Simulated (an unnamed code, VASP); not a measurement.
# Cross-check of Li5O3 (O_Li) between VASP and the unnamed code, part 2 of 2

One calculation is typed for both programs; each brings its own data sets. How far apart do they land? The cell is taken from a series of runs on this material, whose earlier steps may have relaxed, scaled, displaced or heated it; both programs get it as it stands.

VASP 6.6.1 and the unnamed code.

So far: Starting point; the unnamed code: single point, PBE0.

**3. VASP: single point, PBE0**

Level of this step: PBE0, spin-polarised from a ferromagnetic start; plane waves and PAW (O, Li_sv) (VASP).

The same cell, functional, mesh and smearing now go to VASP, with its own data sets.

Lines of VASP's logs that name or quote its potential files are left out.

The run reads the wave functions of an earlier VASP run, which isn't shown here.

INCAR reads:

```
SYSTEM = Li5O3
PREC = Accurate
ENCUT = 650
EDIFF = 1E-06
NELM = 100
ISMEAR = -1
SIGMA = 0.01
LREAL = Auto
ALGO = Normal
LHFCALC = .TRUE.
AEXX = 0.25
GGA = PE
LASPH = .TRUE.
NELECT = 101
NBANDS = 87
ISPIN = 2
MAGMOM = 0.41 -0 -0 -0 0.2 -0 -0 0.34 -0 -0 -0 -0 -0 -0 -0 -0 -0 -0 -0 0 -0 -0 -0 0.01
PRECFOCK = Fast
LORBIT = 11
LWAVE = .FALSE.
LCHARG = .FALSE.
ISIF = 2
NUPDOWN = 1
```

POSCAR reads:

```
Li5O3
1.0
    0.0000000000      4.5799670881      4.5799670881
    4.5799670881      0.0000000000      4.5799670881
    4.5799670881      4.5799670881      0.0000000000
O Li
9 15
Direct
    0.3434229936      0.4288555681      0.2996046309
    0.0008624432      0.9848954680      0.0418979275
    0.0278867036      0.9874632463      0.4979703774
    0.0009757580      0.4730965638      0.0417112174
    0.9494944802      0.5005603953      0.5500749225
    0.4908429430      0.9952411491      0.0194672866
    0.5111348417      0.9565819430      0.5232108364
    0.5770532694      0.4966912470      0.9301741478
    0.5111888148      0.5097943145      0.5231360466
    0.1340863120      0.1127835015      0.1410186335
    0.3848228485      0.3760514063      0.8833576342
    0.1806989508      0.1776457653      0.5397321561
    0.3885212428      0.8650690733      0.3820707081
    0.0954264593      0.6189891805      0.1673255029
    0.3847427919      0.8564304188      0.8833699033
    0.1807398968      0.6025089927      0.5398135457
    0.8633201025      0.3550544840      0.4074648517
    0.5979872425      0.1567706434      0.1564477597
    0.9054004687      0.3553865384      0.8844454827
    0.5208926395      0.2209671334      0.5378621784
    0.8632997861      0.8748885116      0.4075023126
    0.5978565451      0.5893603693      0.1565780279
    0.8648916178      0.8869497846      0.8614749112
    0.6274539211      0.6293898865      0.6144976358
```

KPOINTS reads:

```
Automatic mesh
0
Gamma
1 1 1
0 0 0
```

Potentials, in the order of the species: O and Li_sv (PBE family, release 64).

On the command line:

```sh
export OMP_NUM_THREADS=3
mpirun -np 1 vasp_gam
```

Numbers of over 12 decimals in the logs are rounded to 6 here.

The program printed:

```text
[banner, memory and clock lines left out]
running    1 mpi-ranks, on    1 nodes
 distrk:  each k-point on    1 cores,    1 groups
 distr:  one band on    1 cores,    1 groups
 Offloading initialized ...    1 GPUs detected
 POSCAR found type information on POSCAR O Li
 POSCAR found :  2 types and      24 ions
 LDA part: xc-table for (Slater+PW92), standard interpolation
 found WAVECAR, reading the header
 POSCAR, INCAR and KPOINTS ok, starting setup
 FFT: planning ... GRIDC
 FFT: planning ... GRID_SOFT
 FFT: planning ... GRID
 reading WAVECAR
 the WAVECAR file was read successfully
 initial charge from wavefunction
 entering main loop
       N       E                     dE             d eps       ncg     rms          rms(c)
DAV:   1    -0.135469727326E+03   -0.13547E+03   -0.22189E+00   408   0.719E+00    0.940E-01
DAV:   2    -0.135505650397E+03   -0.35923E-01   -0.13906E-01   520   0.122E+00    0.590E-01
DAV:   3    -0.135502005009E+03    0.36454E-02   -0.82528E-03   480   0.354E-01    0.372E-01
DAV:   4    -0.135500316973E+03    0.16880E-02   -0.16041E-03   480   0.163E-01    0.233E-01
DAV:   5    -0.135499700041E+03    0.61693E-03   -0.49853E-04   488   0.966E-02    0.136E-01
DAV:   6    -0.135499499796E+03    0.20024E-03   -0.19352E-04   512   0.553E-02    0.781E-02
DAV:   7    -0.135499441078E+03    0.58717E-04   -0.64772E-05   552   0.326E-02    0.455E-02
DAV:   8    -0.135499426357E+03    0.14721E-04   -0.21714E-05   480   0.198E-02    0.272E-02
DAV:   9    -0.135499424092E+03    0.22652E-05   -0.79485E-06   488   0.123E-02    0.164E-02
DAV:  10    -0.135499424606E+03   -0.51334E-06   -0.28336E-06   408   0.787E-03
   1 F= -.13549942E+03 E0= -.13549942E+03  d E =-.239442E-15  mag=     1.0000
```

From OUTCAR (step 3):

```text
NELECT = 101

 ion  position               nearest neighbor table
   1  0.343  0.429  0.300-  14 1.78  20 1.91  16 1.93  12 1.93  22 1.97  18 1.97
   2  0.001  0.985  0.042-  10 1.91  21 1.94  14 1.94  19 1.97  15 2.04  18 2.14  23 2.21
   3  0.028  0.987  0.498-  10 1.89  13 1.91  23 1.94  17 1.96  21 1.96  12 2.10  16 2.10
   4  0.001  0.473  0.042-  10 1.91  17 1.94  14 1.94  19 1.97  11 2.04  22 2.14  23 2.21
   5  0.949  0.501  0.550-  24 1.72  19 1.81  12 1.88  16 1.88  17 1.99  21 1.99  14 2.03
   6  0.491  0.995  0.019-  10 1.89  13 1.92  23 1.99  11 2.02  15 2.02  18 2.15  22 2.15
   7  0.511  0.957  0.523-  24 1.73  20 1.80  12 1.87  21 1.88  13 1.89  15 1.91  18 1.99
   8  0.577  0.497  0.930-  24 1.70  19 1.77  18 1.92  22 1.92  11 1.96  15 1.96
   9  0.511  0.510  0.523-  24 1.73  20 1.80  16 1.87  17 1.88  13 1.89  11 1.91  22 1.99
  10  0.134  0.113  0.141-   6 1.89   3 1.89   2 1.91   4 1.91  19 2.22  13 2.27  21 2.33  17 2.33
                            15 2.35  11 2.35
  11  0.385  0.376  0.883-   9 1.91   8 1.96   6 2.02   4 2.04  18 2.24  24 2.28  10 2.35  14 2.42
                            20 2.49  16 2.57
  12  0.181  0.178  0.540-   7 1.87   5 1.88   1 1.93   3 2.10  17 2.17  13 2.22  20 2.35  19 2.45
                            15 2.57  18 2.60
  13  0.389  0.865  0.382-   7 1.89   9 1.89   3 1.91   6 1.92  24 2.16  12 2.22  16 2.22  10 2.27
                            18 2.32  22 2.32
  14  0.095  0.619  0.167-   1 1.78   2 1.94   4 1.94   5 2.03  17 2.27  21 2.27  15 2.42  11 2.42
                            23 2.47
  15  0.385  0.856  0.883-   7 1.91   8 1.96   6 2.02   2 2.04  22 2.24  24 2.28  10 2.35  14 2.42
                            20 2.49  12 2.57
  16  0.181  0.603  0.540-   9 1.87   5 1.88   1 1.93   3 2.10  21 2.17  13 2.22  20 2.35  19 2.45
                            11 2.57  22 2.60
  17  0.863  0.355  0.407-   9 1.88   4 1.94   3 1.96   5 1.99  12 2.17  24 2.22  14 2.27  10 2.33
                            22 2.37  20 2.39
  18  0.598  0.157  0.156-   8 1.92   1 1.97   7 1.99   2 2.14   6 2.15  11 2.24  13 2.32  19 2.35
                            21 2.37  20 2.47  23 2.59  12 2.60
  19  0.905  0.355  0.884-   8 1.77   5 1.81   2 1.97   4 1.97  10 2.22  18 2.35  22 2.35  16 2.45
                            12 2.45  24 2.51
  20  0.521  0.221  0.538-   7 1.80   9 1.80   1 1.91  16 2.35  12 2.35  21 2.39  17 2.39  22 2.47
                            18 2.47  11 2.49  15 2.49
  21  0.863  0.875  0.408-   7 1.88   2 1.94   3 1.96   5 1.99  16 2.17  24 2.22  14 2.27  10 2.33
                            18 2.37  20 2.39
  22  0.598  0.589  0.157-   8 1.92   1 1.97   9 1.99   4 2.14   6 2.15  15 2.24  13 2.32  19 2.35
                            17 2.37  20 2.47  23 2.59  16 2.60
  23  0.865  0.887  0.861-   3 1.94   6 1.99   4 2.21   2 2.21  14 2.47  22 2.59  18 2.59
  24  0.627  0.629  0.614-   8 1.70   5 1.72   7 1.73   9 1.73  13 2.16  21 2.22  17 2.22  15 2.28
                            11 2.28  19 2.51

  LATTYP: Found a face centered cubic cell.
 ALAT       =     9.1599341762

 Subroutine GETGRP returns: Found  1 space group operations
 (whereof  1 operations were pure point group operations)

The static configuration has the point symmetry C_1 .

 Found      1 irreducible k-points:

   k-points           NKPTS =      1   k-points in BZ     NKDIM =      1   number of bands    NBANDS=     87

   dimension x,y,z NGX =    54 NGY =   54 NGZ =   54
   dimension x,y,z NGXF=   108 NGYF=  108 NGZF=  108

   ENCUT  =  650.0 eV  47.77 Ry    6.91 a.u.  13.46 13.46 13.46*2*pi/ulx,y,z

 k-points in reciprocal lattice and weights: Automatic mesh
   0.00000000  0.00000000  0.00000000       1.000

  exchange ACFDT corr.  =         0.00000000  see jH, gK, PRB 81, 115126

 average (electrostatic) potential at core
       1 -64.3950       2 -63.8884       3 -64.0264       4 -63.8891       5 -63.9696
       6 -63.9187       7 -63.8090       8 -64.1342       9 -63.8090      10 -54.1619
      11 -54.6748      12 -54.7354      13 -54.3158      14 -54.2373      15 -54.6773
      16 -54.7362      17 -54.6239      18 -54.6902      19 -53.8519      20 -54.8572
      21 -54.6232      22 -54.6911      23 -55.0263      24 -52.4722

 E-fermi :   0.7190

 spin component 1
 k-point     1 :       0.0000    0.0000    0.0000
  band No.  band energies     occupation
    ...
     48      -0.2286      1.00000
     49      -0.2025      1.00000
     50       0.0223      1.00000
     51       1.7273      1.00000
     52       7.2144      0.00000
     53       7.5346      0.00000
     54       8.3281      0.00000
     55       8.8632      0.00000
     56      10.8415      0.00000
     57      11.2952      0.00000
    ...

 spin component 2
 k-point     1 :       0.0000    0.0000    0.0000
  band No.  band energies     occupation
    ...
     46      -0.2488      1.00000
     47      -0.1970      1.00000
     48      -0.1222      1.00000
     49      -0.0815      1.00000
     50       0.3686      1.00000
     51       6.0560      0.00000
     52       7.3852      0.00000
     53       7.6099      0.00000
     54       8.3522      0.00000
     55       8.8948      0.00000
    ...

  Total       20.2365429     22.9019318     20.2401330      0.1616913     -0.1651963     -5.7705292
  in kB      168.7445818    190.9702131    168.7745184      1.3482800     -1.3775071    -48.1181761
  external PRESSURE =     176.1631044 kB  Pullay stress =       0.0000000 kB

  energy-cutoff  :      650.00
  volume of cell :      192.14
      direct lattice vectors                 reciprocal lattice vectors
     0.000000000  4.579967088  4.579967088    -0.109171090  0.109171090  0.109171090
     4.579967088  0.000000000  4.579967088     0.109171090 -0.109171090  0.109171090
     4.579967088  4.579967088  0.000000000     0.109171090  0.109171090 -0.109171090

 POSITION                                       TOTAL-FORCE (eV/Angst)
 -----------------------------------------------------------------------------------
      3.33632      2.94505      3.53701        -0.148271     -0.117923      0.144058
      4.70268      0.19584      4.51474        -0.042625     -0.035965      0.000083
      6.80324      2.40841      4.65027         0.032796     -0.010833     -0.035726
      2.35780      0.19550      2.17124         0.001559     -0.037541      0.041301
      4.81188      6.86798      6.64120        -0.018407      0.052467      0.018263
      4.64733      2.33720      6.80622        -0.033191      0.009219      0.027839
      6.77740      4.73727      6.72209         0.082473     -0.029499      0.053663
      6.53500      6.90305      4.91771         0.142744      0.080892     -0.141279
      4.73079      4.73717      4.67607        -0.052980     -0.029232     -0.082785
      1.16241      1.25997      1.13066         0.010628      0.005399     -0.010110
      5.76805      5.80822      3.48478         0.019132      0.022799      0.008658
      3.28557      3.29955      1.64121         0.005308     -0.027930     -0.002468
      5.71186      3.52929      5.74140         0.000931      0.009514     -0.000950
      3.60130      1.20340      3.27200         0.023596      0.022494     -0.023064
      7.96823      5.80791      5.68453        -0.006604      0.024087     -0.019132
      5.23180      3.30011      3.58725         0.005668     -0.028807     -0.004216
      3.49231      5.82015      5.58012         0.031655      0.038680      0.032826
      1.43453      3.45529      3.45677        -0.016555     -0.003241     -0.003098
      5.67839      8.19744      5.77436        -0.007758     -0.018642      0.006154
      3.47541      4.84906      3.39769        -0.000387     -0.019688      0.008706
      5.87331      5.82023      7.96085        -0.033478      0.039156     -0.031168
      3.41637      3.45529      5.43741         0.003820     -0.002714      0.017075
      8.00773      7.90670      8.02338         0.004223      0.029745     -0.003298
      5.69696      5.68810      5.75630        -0.004277      0.027564     -0.001331
 -----------------------------------------------------------------------------------
    total drift:                                0.001501      0.024761      0.005505

  FREE ENERGIE OF THE ION-ELECTRON SYSTEM (eV)
  ---------------------------------------------------
  free  energy   TOTEN  =      -135.4994246056 eV

  energy  without entropy=     -135.4994246056  energy(sigma->0) =     -135.49942461

 total charge
# of ion       s       p       d       tot
------------------------------------------
    1        1.589   3.462   0.000   5.051
    2        1.532   3.563   0.000   5.095
    3        1.531   3.585   0.000   5.116
    4        1.532   3.563   0.000   5.095
    5        1.560   3.576   0.000   5.136
    6        1.530   3.566   0.000   5.096
    7        1.545   3.642   0.000   5.187
    8        1.572   3.529   0.000   5.101
    9        1.545   3.642   0.000   5.187
   10        2.044   0.126   0.000   2.170
   11        2.031   0.099   0.000   2.131
   12        2.037   0.113   0.000   2.149
   13        2.041   0.131   0.000   2.173
   14        2.040   0.118   0.000   2.158
   15        2.031   0.099   0.000   2.131
   16        2.036   0.113   0.000   2.149
   17        2.038   0.117   0.000   2.154
   18        2.030   0.099   0.000   2.129
   19        2.046   0.131   0.000   2.177
   20        2.045   0.132   0.000   2.177
   21        2.038   0.117   0.000   2.154
   22        2.030   0.099   0.000   2.129
   23        2.023   0.073   0.000   2.096
   24        2.082   0.219   0.000   2.301
--------------------------------------------------
tot         44.524  33.917   0.000  78.441

 magnetization (x)
# of ion       s       p       d       tot
------------------------------------------
    1        0.008   0.405   0.000   0.413
    2       -0.000   0.000   0.000  -0.000
    3        0.000  -0.000   0.000  -0.000
    4       -0.000   0.000   0.000  -0.000
    5        0.005   0.199   0.000   0.203
    6       -0.000  -0.001   0.000  -0.001
    7       -0.000  -0.001   0.000  -0.002
    8        0.010   0.340   0.000   0.350
    9       -0.000  -0.001   0.000  -0.002
   10        0.000  -0.000   0.000  -0.000
   11       -0.000  -0.001   0.000  -0.001
   12       -0.001  -0.001   0.000  -0.002
   13       -0.000  -0.000   0.000  -0.000
   14       -0.001  -0.003   0.000  -0.003
   15       -0.000  -0.001   0.000  -0.001
   16       -0.001  -0.001   0.000  -0.002
   17       -0.000  -0.000   0.000  -0.001
   18       -0.001  -0.002   0.000  -0.003
   19       -0.001  -0.002   0.000  -0.003
   20       -0.000   0.001   0.000   0.001
   21       -0.000  -0.000   0.000  -0.001
   22       -0.001  -0.002   0.000  -0.003
   23        0.000  -0.000   0.000  -0.000
   24       -0.001   0.009   0.000   0.008
--------------------------------------------------
tot          0.015   0.937   0.000   0.952
```

The run ends at a pressure of 17.62 GPa, with forces up to 0.24 eV/Å.

**4. Side by side**

Known differences besides the potentials themselves: exact exchange at q = 0 is treated differently, which shows on coarse meshes; VASP keeps PBE cores, the unnamed code makes them for the functional; the cutoff is 420 eV in the unnamed code and 650 eV in VASP (PREC = Accurate, projectors in real space); VASP takes a coarser grid for exact exchange (PRECFOCK = Fast); site moments are counted in spheres of each program's own size. Total energies have different zeros and are not compared.

The two programs side by side:

```csv
quantity,unnamed code,VASP,difference
"total moment, fixed by the input (μB)",1.00,1.00,0.00
moment on O1 (μB),0.41,0.41,0.00
moment on O8 (μB),0.34,0.35,-0.01
moment on O5 (μB),0.20,0.20,-0.01
```

Forces on 8 of the 24 atoms, those with the largest forces and the largest differences (eV/Å; atoms numbered as in POSCAR):

```csv
atom,"unnamed code x, y, z","VASP x, y, z"
O1,"-0.148, -0.148, 0.145","-0.148, -0.118, 0.144"
O5,"0.004, 0.069, -0.003","-0.018, 0.052, 0.018"
O7,"0.086, -0.017, 0.051","0.082, -0.029, 0.054"
O8,"0.120, 0.094, -0.118","0.143, 0.081, -0.141"
O9,"-0.051, -0.017, -0.086","-0.053, -0.029, -0.083"
Li14,"0.026, 0.065, -0.027","0.024, 0.022, -0.023"
Li19,"0.006, -0.084, -0.006","-0.008, -0.019, 0.006"
Li20,"-0.005, -0.066, 0.005","0.000, -0.020, 0.009"
```

The forces differ by 17 meV/Å r.m.s., which is 37.5 % of the r.m.s. force of 0.046 eV/Å (both taken over all components). The cell carries a charge of -2 e against a uniform background, so its pressure also hangs on how the neutralising background is counted, and in a defect's cell a gap may be the spacing between its levels.

**5. Results**

| Quantity | Value |
| --- | --- |
| r.m.s. force difference (single point, PBE0) | 17 meV/Å |

What this shows: The r.m.s. force difference is 17 meV/Å (single point, PBE0), beyond the 12 meV/Å picked in this series as the mark of a large difference. What causes the difference of the single point, PBE0 pair stays open here. Such differences can come from data sets, numerical settings and the points named under the comparisons, not from the functional's error against experiment.

[Lines on the potential files, build, host, timing and source positions are cut from VASP's logs without a mark.]

[Logs are printed without paths, hosts, clocks, repeated set-up lines and the standing remarks that a program may print on its own settings, such as how far it seeks lower states.]

[Hosts, paths, dates, database ids (printed as entryN), source tags and the programs' standing remarks are cut or masked in the printed files.]

[VASP runs that did not converge can be left out without a line of their own.]
